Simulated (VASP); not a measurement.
# GeBr4 (P2_1/c) in VASP: single point with PBEsol

Aim: the single point of GeBr4 with PBEsol.

All numbers are computed with VASP 6.6.1; they aren't measurements. Logs are shortened: lines on timing, memory, paths and dates and some standing lists are left out, and cuts for length are marked.

**1. The cell of the first run**

It takes space group P2_1/c (No. 14, monoclinic). The conventional cell has a = 10.547 Å, b = 6.776 Å, c = 10.758 Å, α = 90.00°, β = 103.58°, γ = 90.00°. Ge (site symmetry 1) has 4 Br at 2.29 Å within 3.0 Å. Within 3.0 Å of Br (site symmetry 1) lie 1 Ge at 2.29 Å. Br (site symmetry 1) has 1 Ge at 2.29 Å within 3.0 Å. Within 3.0 Å of Br (site symmetry 1) lie 1 Ge at 2.29 Å. Within 3.0 Å of Br (site symmetry 1) lie 1 Ge at 2.29 Å.

**2. Single point, PBEsol**

Contents of INCAR:

```
SYSTEM = GeBr4
ALGO = Normal ; EDIFF = 1E-6
ENCUT = 520 ; GGA = PS
ISIF = 2 ; ISMEAR = -1
KPAR = 4 ; LASPH = .TRUE.
LCHARG = .FALSE. ; LREAL = Auto
LWAVE = .FALSE. ; NBANDS = 100
NELM = 80 ; PREC = Accurate
SIGMA = 0.01
```

Contents of KPOINTS:

```
k-points
0
G
  3 4 3
  0 0 0
```

Contents of POSCAR:

```
GeBr4
1.0
   10.5469885845      0.0000000000     -0.0754355233
    0.0000000000      6.7757947713      0.0000000000
   -2.4512096862      0.0000000000     10.4749845189
Ge Br
4 16
Direct
    0.2497041435      0.0696472493      0.1505978290
    0.2497041435      0.4303527507      0.6505978290
    0.7502958565      0.5696472493      0.3494021710
    0.7502958565      0.9303527507      0.8494021710
    0.4276787373      0.0601019652      0.3195846424
    0.4276787373      0.4398980348      0.8195846424
    0.7032487543      0.0923469293      0.0194475885
    0.5723212627      0.5601019652      0.1804153576
    0.8033143726      0.6094344596      0.9039578504
    0.5723212627      0.9398980348      0.6804153576
    0.0768962819      0.5808533420      0.7062566869
    0.1966856274      0.1094344596      0.5960421496
    0.7032487543      0.4076530707      0.5194475885
    0.1966856274      0.3905655404      0.0960421496
    0.8033143726      0.8905655404      0.4039578504
    0.9231037181      0.4191466580      0.2937433131
    0.0768962819      0.9191466580      0.2062566869
    0.9231037181      0.0808533420      0.7937433131
    0.2967512457      0.9076530707      0.9805524115
    0.2967512457      0.5923469293      0.4805524115
```

Potentials or basis: VASP PAW PBE potentials, release 64 (Ge_d, Br).

Started as:

```
cat potpaw_PBE.64/Ge_d/POTCAR potpaw_PBE.64/Br/POTCAR > POTCAR
mpirun -np 4 vasp_std > vasp.out
```

OUTCAR:

```text
SYSTEM = GeBr4
   EDIFF = 1E-6
   ENCUT = 520
   GGA = PS
   ISIF = 2
   ISMEAR = -1
   LASPH = .TRUE.
   LREAL = Auto
   NELM = 80
   PREC = Accurate

 ion  position               nearest neighbor table
   1  0.250  0.070  0.151-  19 2.29   5 2.29  14 2.29  17 2.29
   2  0.250  0.430  0.651-  20 2.29   6 2.29  12 2.29  11 2.29
   3  0.750  0.570  0.349-  13 2.29   8 2.29  15 2.29  16 2.29
   4  0.750  0.930  0.849-   7 2.29  10 2.29   9 2.29  18 2.29
   5  0.428  0.060  0.320-   1 2.29
   6  0.428  0.440  0.820-   2 2.29
   7  0.703  0.092  0.019-   4 2.29
   8  0.572  0.560  0.180-   3 2.29
   9  0.803  0.609  0.904-   4 2.29
  10  0.572  0.940  0.680-   4 2.29
[... 8 lines left out ...]
  19  0.297  0.908  0.981-   1 2.29
  20  0.297  0.592  0.481-   2 2.29

  LATTYP: Found a simple monoclinic cell.
 ALAT       =    10.5472583509
 B/A-ratio  =     0.6424223761
 C/A-ratio  =     1.0199770273
 COS(beta)  =    -0.2348089522

  Lattice vectors:

 A1 = (  10.5469885845,   0.0000000000,  -0.0754355233)
 A2 = (   0.0000000000,   6.7757947713,   0.0000000000)
 A3 = (  -2.4512096862,   0.0000000000,  10.4749845189)

Analysis of symmetry for initial positions (statically):
=====================================================================
 Subroutine PRICEL returns:
 Original cell was already a primitive cell.

 Routine SETGRP: Setting up the symmetry group for a
 simple monoclinic supercell.

 Subroutine GETGRP returns: Found  4 space group operations
 (whereof  2 operations were pure point group operations)
 out of a pool of  4 trial point group operations.

The static configuration has the point symmetry S_2 .
 The point group associated with its full space group is C_2h.

Analysis of symmetry for dynamics (positions and initial velocities):
=====================================================================
 Subroutine PRICEL returns:
 Original cell was already a primitive cell.

 Routine SETGRP: Setting up the symmetry group for a
 simple monoclinic supercell.

 Subroutine GETGRP returns: Found  4 space group operations
 (whereof  2 operations were pure point group operations)
 out of a pool of  4 trial point group operations.

The dynamic configuration has the point symmetry S_2 .
 The point group associated with its full space group is C_2h.

 Subroutine INISYM returns: Found  4 space group operations
 (whereof  2 operations are pure point group operations),
 and found     1 'primitive' translations

----------------------------------------------------------------------------------------

                                     Primitive cell

  volume of cell :     747.3338

  direct lattice vectors                    reciprocal lattice vectors
    10.546988584  0.000000000 -0.075435523     0.094972748  0.000000000  0.022224197
     0.000000000  6.775794771  0.000000000     0.000000000  0.147584163  0.000000000
    -2.451209686  0.000000000 10.474984519     0.000683946  0.000000000  0.095625582

  length of vectors
    10.547258351  6.775794771 10.757961219     0.097538392  0.147584163  0.095628028

  position of ions in fractional coordinates (direct lattice)
     0.249704143  0.069647249  0.150597829
     0.249704143  0.430352751  0.650597829
     0.750295857  0.569647249  0.349402171
     0.750295857  0.930352751  0.849402171
     0.427678737  0.060101965  0.319584642
     0.427678737  0.439898035  0.819584642
[... 12 lines left out ...]
     0.296751246  0.907653071  0.980552411
     0.296751246  0.592346929  0.480552411

  ion indices of the primitive-cell ions
   primitive index   ion index
                 1           1
                 2           2
                 3           3
                 4           4
                 5           5
                 6           6
[... 12 lines left out ...]
                19          19
                20          20

----------------------------------------------------------------------------------------

 KPOINTS: k-points

Automatic generation of k-mesh.
 Grid dimensions read from file:
 generate k-points for:    3    4    3

 Generating k-lattice:

  Cartesian coordinates                     Fractional coordinates (reciprocal lattice)
     0.031657583  0.000000000  0.007408066     0.333333333  0.000000000  0.000000000
     0.000000000  0.036896041  0.000000000     0.000000000  0.250000000  0.000000000
     0.000227982  0.000000000  0.031875194     0.000000000  0.000000000  0.333333333

  Length of vectors
     0.032512797  0.036896041  0.031876009

  Shift w.r.t. Gamma in fractional coordinates (k-lattice)
     0.000000000  0.000000000  0.000000000

 Subroutine IBZKPT returns following result:
 ===========================================

 Found     15 irreducible k-points:

 Following reciprocal coordinates:
            Coordinates               Weight
  0.000000  0.000000  0.000000      1.000000
  0.333333  0.000000  0.000000      2.000000
  0.000000  0.250000  0.000000      2.000000
  0.333333  0.250000  0.000000      4.000000
  0.000000  0.500000  0.000000      1.000000
  0.333333  0.500000  0.000000      2.000000
 -0.000000  0.000000  0.333333      2.000000
  0.333333  0.000000  0.333333      2.000000
 -0.333333  0.000000  0.333333      2.000000
 -0.000000  0.250000  0.333333      4.000000
  0.333333  0.250000  0.333333      4.000000
 -0.333333  0.250000  0.333333      4.000000
 -0.000000  0.500000  0.333333      2.000000
  0.333333  0.500000  0.333333      2.000000
 -0.333333  0.500000  0.333333      2.000000
   k-points           NKPTS =     15   k-points in BZ     NKDIM =     15   number of bands    NBANDS=    100
   number of dos      NEDOS =    301   number of ions     NIONS =     20
   total plane-waves  NPLWV = 320000
   dimension x,y,z NGX =    80 NGY =   50 NGZ =   80
   dimension x,y,z NGXF=   160 NGYF=  100 NGZF=  160
   ions per type =               4  16
   NGX,Y,Z   is equivalent  to a cutoff of  12.61, 12.27, 12.36 a.u.
   NGXF,Y,Z  is equivalent  to a cutoff of  25.22, 24.54, 24.73 a.u.
 SYSTEM =  GeBr4
   PREC   = accura    normal or accurate (medium, high low for compatibility)
   ISTART =      0    job   : 0-new  1-cont  2-samecut
   ICHARG =      2    charge: 1-file 2-atom 10-const
   ISPIN  =      1    spin polarized calculation?
   LNONCOLLINEAR =      F non collinear calculations
   LSORBIT =      F    spin-orbit coupling
   LASPH  =      T    aspherical Exc in radial PAW
   ENCUT  =  520.0 eV  38.22 Ry    6.18 a.u.  19.61 12.60 20.00*2*pi/ulx,y,z
   NELM   =     80;   NELMIN=  2; NELMDL= -5     # of ELM steps
   EDIFF  = 0.1E-05   stopping-criterion for ELM
   LREAL  =      T    real-space projection
   EDIFFG = 0.1E-04   stopping-criterion for IOM
   NSW    =      0    number of steps for IOM
[... 5 lines left out ...]
   TEBEG  =    0.0;   TEEND  =   0.0 temperature during run
   PSTRESS=    0.0 pullay stress
   NELECT =     168.0000    total number of electrons
   NUPDOWN=      -1.0000    fix difference up-down
   EMIN   =  10.00;   EMAX   =-10.00  energy-range for DOS
   EFERMI =   0.00;   METHOD = LEGACY
   ISMEAR =    -1;   SIGMA  =   0.01  broadening in eV -4-tet -1-fermi 0-gaus
   EFERMI_NEDOS =   21; number of points for ismear=-14 and -15
   IALGO  =     38    algorithm
   IMIX   =      4    mixing-type and parameters
     AMIX     =   0.40;   BMIX     =  1.00
     AMIX_MAG =   1.60;   BMIX_MAG =  1.00
  volume/ion in A,a.u.               =      37.37       252.16
  Fermi-wavevector in a.u.,A,eV,Ry     =   0.995420  1.881071 13.481483  0.990861
  Thomas-Fermi vector in A             =   2.127439
   LORBIT       =      0    0 simple, 1 ext, 2 COOP (PROOUT), +10 PAW based schemes
   GGA     = PS    functional components
   LHFCALC =     F    Hartree Fock is set to
   AEXX    =    0.0000 exact exchange contribution
   IVDW    =     0    specifies the selected vdW correction
   LEPSILON=     F    determine dielectric tensor
   LRPA    =     F    only Hartree local field effects (RPA)
 non-spin polarized calculation
  energy-cutoff  :      520.00
  volume of cell :      747.33
 maximum number of plane-waves:     20151
 NGX is ok and might be reduce to    80
   NGX = 39   NGY = 25   NGZ = 39

 number of electron     168.0000010 magnetization

 Free energy of the ion-electron system (eV)
  ---------------------------------------------------
  ext. energy  EPLUGINS =         0.00000000
  ---------------------------------------------------
  free energy    TOTEN  =       -60.88286279 eV

  energy without entropy =      -60.88286279  energy(sigma->0) =      -60.88286279

 E-fermi :  -1.3331     XC(G=0):  -7.4626

 val. band max:       -1.5658381379   @ k =   0.3333   0.0000   0.0000
 cond. band min:       1.3328459896   @ k =   0.0000   0.0000   0.0000
 fundamental gap:      2.8986841276
 Fermi energy:        -1.3331394582

 k-point     1 :       0.0000    0.0000    0.0000
  band No.  band energies     occupation
      1     -25.6783      2.00000
      2     -25.6783      2.00000
      3     -25.6783      2.00000
      4     -25.6783      2.00000
      5     -25.6777      2.00000
      6     -25.6777      2.00000
[... 88 lines left out ...]
     95       4.3275      0.00000
     96       4.4631      0.00000

 k-point     2 :       0.3333    0.0000    0.0000
  band No.  band energies     occupation
      1     -25.6783      2.00000
      2     -25.6783      2.00000
      3     -25.6783      2.00000
      4     -25.6783      2.00000
      5     -25.6777      2.00000
      6     -25.6777      2.00000
[... 1276 lines left out ...]
     95       4.3496      0.00000
     96       4.3496      0.00000

 k-point    15 :      -0.3333    0.5000    0.3333
  band No.  band energies     occupation
      1     -25.6783      2.00000
      2     -25.6783      2.00000
      3     -25.6783      2.00000
      4     -25.6783      2.00000
      5     -25.6777      2.00000
      6     -25.6777      2.00000
[... 88 lines left out ...]
     95       4.3205      0.00000
     96       4.3205      0.00000
 [bands above 96 left out]

------------------------ aborting loop because EDIFF is reached ----------------------------------------

  FORCE on cell =-STRESS in cart. coord.  units (eV):
  Direction    XX          YY          ZZ          XY          YZ          ZX
  --------------------------------------------------------------------------------------
  -------------------------------------------------------------------------------------
  Total       -0.1139763      0.0000448     -0.0082686      0.0000000      0.0000000     -0.0018359
  in kB       -0.2443489      0.0000960     -0.0177267      0.0000000      0.0000000     -0.0039360
  external PRESSURE =      -0.0873265 kB  Pullay stress =       0.0000000 kB

 VOLUME and BASIS-vectors are now :
 -----------------------------------------------------------------------------
  energy-cutoff  :      520.00
  volume of cell :      747.33
      direct lattice vectors                 reciprocal lattice vectors
    10.546988584  0.000000000 -0.075435523     0.094972748  0.000000000  0.022224197
     0.000000000  6.775794771  0.000000000     0.000000000  0.147584163  0.000000000
    -2.451209686  0.000000000 10.474984519     0.000683946  0.000000000  0.095625582

 POSITION                                       TOTAL-FORCE (eV/Angst)
 -----------------------------------------------------------------------------------
      2.26448      0.47192      1.55867        -0.000818      0.003581     -0.001723
      1.03888      2.91598      6.79617        -0.000818     -0.003581     -0.001723
      7.05690      3.85981      3.60338         0.000818      0.003581      0.001723
      5.83130      6.30388      8.84088         0.000818     -0.003581      0.001723
      3.72735      0.40724      3.31538        -0.001444     -0.001137     -0.004488
      2.50175      2.98066      8.55287        -0.001444      0.001137     -0.004488
[... 12 lines left out ...]
      0.72629      6.15007     10.24889        -0.000850     -0.003663      0.002570
      1.95190      4.01362      5.01139        -0.000850      0.003663      0.002570
 -----------------------------------------------------------------------------------
    total drift:                               -0.000000      0.000000      0.000000

  FREE ENERGIE OF THE ION-ELECTRON SYSTEM (eV)
  ---------------------------------------------------
  free  energy   TOTEN  =       -60.8828627865 eV

  energy  without entropy=      -60.8828627865  energy(sigma->0) =      -60.88286279
```

Run time: 6.6 min. Hardware: 4 MPI ranks of AMD EPYC 7R43 (Zen 3), shared host; peak memory 1 GiB.

What came out:

* Free energy: -60.8829 eV
* Pressure: 0.0 GPa
* Largest force: 0.013 eV/Å
* Band gap on the k mesh: 2.90 eV (least direct gap 2.97 eV)

Forces on the atoms (eV/Å):
```
Ge  -0.001  0.004 -0.002
Ge  -0.001 -0.004 -0.002
Ge   0.001  0.004  0.002
Ge   0.001 -0.004  0.002
Br  -0.001 -0.001 -0.004
Br  -0.001  0.001 -0.004
Br   0.001  0.004 -0.003
Br   0.001 -0.001  0.004
Br  -0.008 -0.001 -0.004
Br   0.001  0.001  0.004
Br   0.009  0.009 -0.004
Br   0.008 -0.001  0.004
Br   0.001 -0.004 -0.003
Br   0.008  0.001  0.004
Br  -0.008  0.001 -0.004
Br  -0.009 -0.009  0.004
Br   0.009 -0.009 -0.004
Br  -0.009  0.009  0.004
Br  -0.001 -0.004  0.003
Br  -0.001  0.004  0.003
```

Levels at points of the mesh, in eV from the valence-band top:
```tsv
k point	band 81	band 82	band 83	band 84	band 85	band 86	band 87	band 88
(0.00, 0.00, 0.00)	-0.19	-0.11	-0.10	-0.07	2.90	3.11	3.20	3.25
(0.00, 0.50, 0.00)	-0.17	-0.17	-0.04	-0.04	3.08	3.08	3.19	3.19
```

Caveat: the PAW data sets were made with another functional, which shifts forces and pressure a little.
